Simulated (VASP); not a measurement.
# SbRh3 (P-4m2) in VASP: single point with PBEsol

Aim: the single point of SbRh3 with PBEsol.

Everything below comes from runs of VASP 6.6.1. Logs are shortened: lines on timing, memory, paths and dates and some standing lists are left out, and cuts for length are marked.

### 1 The cell of the first run

Symmetry: P-4m2, No. 115, tetragonal system. Conventional cell: a = 4.005 Å, b = 4.005 Å, c = 3.769 Å, α = 90.00°, β = 90.00°, γ = 90.00°. Sb (site symmetry -4m2) has 12 Rh at 2.53 to 2.99 Å within 3.3 Å. Rh (site symmetry 2mm) has 4 Sb at 2.53 to 2.99 Å and 8 Rh at 2.53 to 2.99 Å within 3.3 Å. Rh (site symmetry -4m2) has 8 Rh at 2.53 to 2.99 Å and 4 Sb at 2.83 Å within 3.3 Å.

### 2 Single point, PBEsol (strained and its atoms moved)

Contents of INCAR:

```
ALGO     = Fast           # electronic algorithm
EDIFF    = 1E-6           # SCF threshold, eV
ENCUT    = 520            # plane-wave cutoff, eV
GGA      = PS             # functional
ISIF     = 2              # what is computed and relaxed
ISMEAR   = 0              # smearing method
LASPH    = T              # aspherical terms in the spheres
LCHARG   = F              # write CHGCAR
LREAL    = F              # projectors in reciprocal space
LWAVE    = F              # write WAVECAR
NBANDS   = 33             # bands
NELM     = 80             # most SCF steps
PREC     = Accurate       # precision mode
SIGMA    = 0.1            # smearing width, eV
```

Contents of KPOINTS:

```
k-points
0
Gamma
  10 10 10
```

Contents of POSCAR:

```
SbRh3
1.0
    4.0051860128      0.0000000000      0.0000000000
    0.0000000000      3.7694551036      0.0000000000
    0.0000000000      0.0000000000      4.0051860128
Sb Rh
1 3
Direct
    0.0000000000      0.0000000000      0.0000000000
    0.5000000000      0.4100109379      0.0000000000
    0.5000000000      0.0000000000      0.5000000000
    0.0000000000      0.5899890621      0.5000000000
```

Potentials or basis: VASP PAW PBE potentials, release 64 (Sb, Rh_pv).

On the command line:

```console
cat potpaw_PBE.64/Sb/POTCAR potpaw_PBE.64/Rh_pv/POTCAR > POTCAR
mpirun -np 1 vasp_std > vasp.out
```

OUTCAR:

```text
EDIFF = 1E-6
   ENCUT = 520
   GGA = PS
   ISIF = 2
   ISMEAR = 0
   LASPH = T
   LREAL = F
   NELM = 80
   PREC = Accurate

 ion  position               nearest neighbor table
   1  0.000  0.000  0.000-   2 2.53   4 2.53   4 2.53   2 2.53   3 2.83   3 2.83   3 2.83   3 2.83
                             4 2.99   4 2.99   2 2.99   2 2.99
   2  0.500  0.410  0.000-   1 2.53   3 2.53   3 2.53   1 2.53   4 2.91   4 2.91   4 2.91   4 2.91
                             1 2.99   3 2.99   1 2.99   3 2.99
   3  0.500  0.000  0.500-   2 2.53   4 2.53   2 2.53   4 2.53   1 2.83   1 2.83   1 2.83   1 2.83
                             4 2.99   4 2.99   2 2.99   2 2.99
   4  0.000  0.590  0.500-   1 2.53   3 2.53   1 2.53   3 2.53   2 2.91   2 2.91   2 2.91   2 2.91
                             1 2.99   3 2.99   1 2.99   3 2.99

  LATTYP: Found a simple tetragonal cell.
 ALAT       =     4.0051860128
 C/A-ratio  =     0.9411435802

  Lattice vectors:

 A1 = (  -4.0051860128,   0.0000000000,   0.0000000000)
 A2 = (   0.0000000000,   0.0000000000,   4.0051860128)
 A3 = (   0.0000000000,   3.7694551036,   0.0000000000)

Analysis of symmetry for initial positions (statically):
=====================================================================
 Subroutine PRICEL returns:
 Original cell was already a primitive cell.

 Routine SETGRP: Setting up the symmetry group for a
 simple tetragonal supercell.

 Subroutine GETGRP returns: Found  8 space group operations
 (whereof  8 operations were pure point group operations)
 out of a pool of 16 trial point group operations.

The static configuration has the point symmetry D_2d.

Analysis of symmetry for dynamics (positions and initial velocities):
=====================================================================
 Subroutine PRICEL returns:
 Original cell was already a primitive cell.

 Routine SETGRP: Setting up the symmetry group for a
 simple tetragonal supercell.

 Subroutine GETGRP returns: Found  8 space group operations
 (whereof  8 operations were pure point group operations)
 out of a pool of 16 trial point group operations.

The dynamic configuration has the point symmetry D_2d.

 Subroutine INISYM returns: Found  8 space group operations
 (whereof  8 operations are pure point group operations),
 and found     1 'primitive' translations

----------------------------------------------------------------------------------------

                                     Primitive cell

  volume of cell :      60.4678

  direct lattice vectors                    reciprocal lattice vectors
     4.005186013  0.000000000  0.000000000     0.249676294  0.000000000  0.000000000
     0.000000000  3.769455104  0.000000000     0.000000000  0.265290333  0.000000000
     0.000000000  0.000000000  4.005186013     0.000000000  0.000000000  0.249676294

  length of vectors
     4.005186013  3.769455104  4.005186013     0.249676294  0.265290333  0.249676294

  position of ions in fractional coordinates (direct lattice)
     0.000000000  0.000000000  0.000000000
     0.500000000  0.410010938  0.000000000
     0.500000000  0.000000000  0.500000000
     0.000000000  0.589989062  0.500000000

  ion indices of the primitive-cell ions
   primitive index   ion index
                 1           1
                 2           2
                 3           3
                 4           4

----------------------------------------------------------------------------------------

 KPOINTS: k-points

Automatic generation of k-mesh.
 Grid dimensions read from file:
 generate k-points for:   10   10   10

 Generating k-lattice:

  Cartesian coordinates                     Fractional coordinates (reciprocal lattice)
     0.024967629  0.000000000  0.000000000     0.100000000  0.000000000  0.000000000
     0.000000000  0.026529033  0.000000000     0.000000000  0.100000000  0.000000000
     0.000000000  0.000000000  0.024967629     0.000000000  0.000000000  0.100000000

  Length of vectors
     0.024967629  0.026529033  0.024967629

  Shift w.r.t. Gamma in fractional coordinates (k-lattice)
     0.000000000  0.000000000  0.000000000

 Subroutine IBZKPT returns following result:
 ===========================================

 Found    126 irreducible k-points:

 Following reciprocal coordinates:
            Coordinates               Weight
  0.000000  0.000000  0.000000      1.000000
  0.100000  0.000000  0.000000      4.000000
  0.200000  0.000000  0.000000      4.000000
  0.300000  0.000000  0.000000      4.000000
  0.400000  0.000000  0.000000      4.000000
  0.500000  0.000000  0.000000      2.000000
[... 16 lines left out ...]
  0.400000  0.300000  0.000000      8.000000
  0.500000  0.300000  0.000000      4.000000
 [... further k-points ...]
   k-points           NKPTS =    126   k-points in BZ     NKDIM =    126   number of bands    NBANDS=     33
   number of dos      NEDOS =    301   number of ions     NIONS =      4
   total plane-waves  NPLWV =  25200
   dimension x,y,z NGX =    30 NGY =   28 NGZ =   30
   dimension x,y,z NGXF=    60 NGYF=   56 NGZF=   60
   ions per type =               1   3
   NGX,Y,Z   is equivalent  to a cutoff of  12.45, 12.35, 12.45 a.u.
   NGXF,Y,Z  is equivalent  to a cutoff of  24.90, 24.70, 24.90 a.u.
 SYSTEM =  unknown system
   PREC   = accura    normal or accurate (medium, high low for compatibility)
   ISTART =      0    job   : 0-new  1-cont  2-samecut
   ICHARG =      2    charge: 1-file 2-atom 10-const
   ISPIN  =      1    spin polarized calculation?
   LNONCOLLINEAR =      F non collinear calculations
   LSORBIT =      F    spin-orbit coupling
   LASPH  =      T    aspherical Exc in radial PAW
   ENCUT  =  520.0 eV  38.22 Ry    6.18 a.u.   7.45  7.01  7.45*2*pi/ulx,y,z
   NELM   =     80;   NELMIN=  2; NELMDL= -5     # of ELM steps
   EDIFF  = 0.1E-05   stopping-criterion for ELM
   LREAL  =      F    real-space projection
[... 7 lines left out ...]
   TEBEG  =    0.0;   TEEND  =   0.0 temperature during run
   PSTRESS=    0.0 pullay stress
   NELECT =      50.0000    total number of electrons
   NUPDOWN=      -1.0000    fix difference up-down
   EMIN   =  10.00;   EMAX   =-10.00  energy-range for DOS
   EFERMI =   0.00;   METHOD = LEGACY
   ISMEAR =     0;   SIGMA  =   0.10  broadening in eV -4-tet -1-fermi 0-gaus
   EFERMI_NEDOS =   21; number of points for ismear=-14 and -15
   IALGO  =     68    algorithm
   IMIX   =      4    mixing-type and parameters
     AMIX     =   0.40;   BMIX     =  1.00
     AMIX_MAG =   1.60;   BMIX_MAG =  1.00
  volume/ion in A,a.u.               =      15.12       102.01
  Fermi-wavevector in a.u.,A,eV,Ry     =   1.536586  2.903726 32.124665  2.361096
  Thomas-Fermi vector in A             =   2.643214
   LORBIT       =      0    0 simple, 1 ext, 2 COOP (PROOUT), +10 PAW based schemes
   GGA     = PS    functional components
   LHFCALC =     F    Hartree Fock is set to
   AEXX    =    0.0000 exact exchange contribution
   IVDW    =     0    specifies the selected vdW correction
   LEPSILON=     F    determine dielectric tensor
   LRPA    =     F    only Hartree local field effects (RPA)
 non-spin polarized calculation
 RMM-DIIS sequential band-by-band and
 Gauss-broadening in eV      SIGMA  =   0.10
  energy-cutoff  :      520.00
  volume of cell :       60.47
 maximum number of plane-waves:      1655
 NGX is ok and might be reduce to    30
   NGX = 15   NGY = 15   NGZ = 15

 number of electron      49.9999996 magnetization

 Free energy of the ion-electron system (eV)
  ---------------------------------------------------
  ext. energy  EPLUGINS =         0.00000000
  ---------------------------------------------------
  free energy    TOTEN  =       -29.19123097 eV

  energy without entropy =      -29.17521010  energy(sigma->0) =      -29.18322053

 E-fermi :  12.1080     XC(G=0): -13.4085

 val. band max:       12.1053984817   @ k =   0.3000   0.4000   0.1000
 cond. band min:      12.1095607793   @ k =   0.4000   0.5000   0.4000
 fundamental gap:      0.0041622977
 Fermi energy:        12.1079999774

 k-point     1 :       0.0000    0.0000    0.0000
  band No.  band energies     occupation
      1     -34.5033      2.00000
      2     -34.5033      2.00000
      3     -34.4294      2.00000
      4     -34.2944      2.00000
      5     -34.2944      2.00000
      6     -34.2547      2.00000
[... 25 lines left out ...]
     32      20.4899      0.00000
     33      20.4899      0.00000

 k-point     2 :       0.1000    0.0000    0.0000
  band No.  band energies     occupation
      1     -34.4999      2.00000
      2     -34.4983      2.00000
      3     -34.4277      2.00000
      4     -34.3035      2.00000
      5     -34.2977      2.00000
      6     -34.2467      2.00000
[... 25 lines left out ...]
     32      20.3535      0.00000
     33      20.9422      0.00000

 k-point     3 :       0.2000    0.0000    0.0000
  band No.  band energies     occupation
      1     -34.4904      2.00000
      2     -34.4846      2.00000
      3     -34.4228      2.00000
      4     -34.3205      2.00000
      5     -34.3068      2.00000
      6     -34.2336      2.00000
[... 25 lines left out ...]
     32      19.9211      0.00000
     33      21.1268      0.00000

 k-point     4 :       0.3000    0.0000    0.0000
  band No.  band energies     occupation
      1     -34.4770      2.00000
      2     -34.4666      2.00000
      3     -34.4150      2.00000
      4     -34.3367      2.00000
      5     -34.3197      2.00000
      6     -34.2241      2.00000
[... 673 lines left out ...]
     32      20.3177      0.00000
     33      21.2159      0.00000

 k-point    23 :       0.4000    0.3000    0.0000
  band No.  band energies     occupation
      1     -34.4717      2.00000
      2     -34.4313      2.00000
      3     -34.4312      2.00000
      4     -34.3335      2.00000
      5     -34.3333      2.00000
      6     -34.2602      2.00000
[... 25 lines left out ...]
     32      20.3769      0.00000
     33      21.4116      0.00000

 k-point    24 :       0.5000    0.3000    0.0000
  band No.  band energies     occupation
      1     -34.4654      2.00000
      2     -34.4453      2.00000
      3     -34.4278      2.00000
      4     -34.3356      2.00000
      5     -34.3315      2.00000
      6     -34.2635      2.00000
[... 25 lines left out ...]
     32      20.3716      0.00000
     33      21.6235      0.00000

 [... further k-points ...]

------------------------ aborting loop because EDIFF is reached ----------------------------------------

  FORCE on cell =-STRESS in cart. coord.  units (eV):
  Direction    XX          YY          ZZ          XY          YZ          ZX
  --------------------------------------------------------------------------------------
  -------------------------------------------------------------------------------------
  Total        3.0897028      3.6439044      3.0897028      0.0000000      0.0000000      0.0000000
  in kB       81.8659560     96.5502951     81.8659560      0.0000000      0.0000000      0.0000000
  external PRESSURE =      86.7607357 kB  Pullay stress =       0.0000000 kB

 VOLUME and BASIS-vectors are now :
 -----------------------------------------------------------------------------
  energy-cutoff  :      520.00
  volume of cell :       60.47
      direct lattice vectors                 reciprocal lattice vectors
     4.005186013  0.000000000  0.000000000     0.249676294  0.000000000  0.000000000
     0.000000000  3.769455104  0.000000000     0.000000000  0.265290333  0.000000000
     0.000000000  0.000000000  4.005186013     0.000000000  0.000000000  0.249676294

 POSITION                                       TOTAL-FORCE (eV/Angst)
 -----------------------------------------------------------------------------------
      0.00000      0.00000      0.00000         0.000000      0.000000     -0.000000
      2.00259      1.54552      0.00000        -0.000000      2.509191      0.000000
      2.00259      0.00000      2.00259        -0.000000      0.000000     -0.000000
      0.00000      2.22394      2.00259        -0.000000     -2.509191     -0.000000
 -----------------------------------------------------------------------------------
    total drift:                                0.000000     -0.000001      0.000000

  FREE ENERGIE OF THE ION-ELECTRON SYSTEM (eV)
  ---------------------------------------------------
  free  energy   TOTEN  =       -29.1912309682 eV

  energy  without entropy=      -29.1752101012  energy(sigma->0) =      -29.18322053
```

Run time: 3.2 min. Hardware: 1 thread of Intel Xeon Platinum 8259CL at 2.50GHz (Skylake/Cascade Lake), shared host; peak memory 0.31 GiB.

Results:

```yaml
Free_energy: -29.1912 eV
Pressure: 8.7 GPa
Largest_force: 2.509 eV/Å
Band_gap_on_the_k_mesh: zero (bands 25 and 26 overlap by 1.14 eV)
```

Forces on the atoms (eV/Å):
```
Sb   0.000  0.000  0.000
Rh   0.000  2.509  0.000
Rh   0.000  0.000  0.000
Rh   0.000 -2.509  0.000
```

Caveat: the cell differs from its parent crystal (strained and its atoms moved); the cell stands under pressure; the PAW data sets were made with another functional, which shifts forces and pressure a little; spin-orbit coupling is left out, which moves the levels of the heavy elements.
